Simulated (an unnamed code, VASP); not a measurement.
## One calculation of MnPt2, two programs

Contents of INCAR:

```
SYSTEM = MnPt2
  PREC = Accurate
  ENCUT = 520
  EDIFF = 1E-7
  ISMEAR = -1
  SIGMA = 0.05
  LREAL = .FALSE.
  LASPH = .TRUE.
  NELM = 100
  ALGO = Normal
  ISIF = 2
  LWAVE = .FALSE.
  LCHARG = .TRUE.
  ISPIN = 2
  MAGMOM = 0 0 4
  LORBIT = 11
  LMAXMIX = 4
  GGA = PE
  LELF = .TRUE.
  LVHAR = .TRUE.
  NBANDS = 28
```

The input KPOINTS:

```
regular mesh
0
G
  11 11 4
  0 0 0
```

The input POSCAR:

```
MnPt2
1.0
    2.8584044518      0.0000000000      0.0000000000
   -1.4292022259      2.4754508696      0.0000000000
    0.0000000000      0.0000000000      6.5325040000
Pt Mn
2 1
Direct
    0.6685090000      0.3498850000      0.3152190000
    0.3449330000      0.6679780000      0.6807050000
   -0.0308400000     -0.0276150000     -0.0058460000
```

File input.yaml:

```yaml
crystal:
  lattice:
    - [2.8584044518, 0.0, 0.0]
    - [-1.4292022259, 2.4754508696, 0.0]
    - [0.0, 0.0, 6.532504]
  atoms:
    - { symbol: Pt, position: [0.668509, 0.349885, 0.315219] }
    - { symbol: Pt, position: [0.344933, 0.667978, 0.680705] }
    - { symbol: Mn, position: [-0.03084, -0.027615, -0.005846], spin: 4.0 }
hamiltonian:
  xc: pbe
  pseudopotentials: { kind: paw }
magnetization:
  spin_polarized: true
kpoints:
  mp_grid: { grid: [11, 11, 4] }
scf:
  occupations: { method: fermi_dirac, width: 0.05 }
output:
  forces: true
  stress: true
  eigenvalues: true
```

Change from the starting cell: atoms moved at random, drawn with an rms of 0.05 Å.

Alike in both runs: task single point; functional PBE; k mesh 11 × 11 × 4; occupations fermi-dirac, width 0.05 eV; collinear spin, ferromagnetic start.

```csv
,VASP,unnamed code
version,VASP 6.6.1,unnamed code
potentials or method,"VASP PAW PBE potentials, release 64 (Pt, Mn_pv)",unnamed-code PAW
plane-wave cutoff (eV),520,420
valence electrons in the cell,33,51
```

The unnamed code gave:

```
gap on the k mesh at the Fermi level (eV)                     : none
pressure (GPa)                                                : -0.3
largest component of the traceless stress (GPa)               : 2.08
rms of the force components (eV/Å)                            : 0.183
net moment per atom (μB)                                      : 1.52
size of the moment on the site where the two differ most (μB) : 3.71
```

Estimate VASP's values.

gap on the k mesh at the Fermi level (eV): none; pressure (GPa): -0.5; largest component of the traceless stress (GPa): 2.17; rms of the force components (eV/Å): 0.183; net moment per atom (μB): 1.52; size of the moment on the site where the two differ most (μB): 3.77.

Site moments also hang on the region over which each program counts them. Atom by atom the forces differ by 0.005 eV/Å (rms over components). A gap of «none» marks a metal or a gap that the smearing closes. The functional is the same, so the differences come from potentials, cutoffs and numerics. The two sets of potentials don't hold the same shells in valence.

The runs have no spin-orbit coupling, so splittings on Pt are missing.

How long it took:

|  | VASP | unnamed code |
| --- | --- | --- |
| wall time | not given | 60 s |
| run on | 1 core | 2 threads |
| processor | AMD EPYC 7R13 (Zen 3) | Arm Neoverse V1 |
| launch command | `mpirun -np 1 vasp_std > vasp.out` | `dft run input.yaml --threads 2 --pin off --max-ram 5120MiB --backend cpu --events-out ev --progress --plain --runs-dir out` |

Each run was timed once on a host shared with other jobs, which can slow it. A run may also have computed things that aren't shown. The unnamed code was a development build. These times show the scale of the cost.
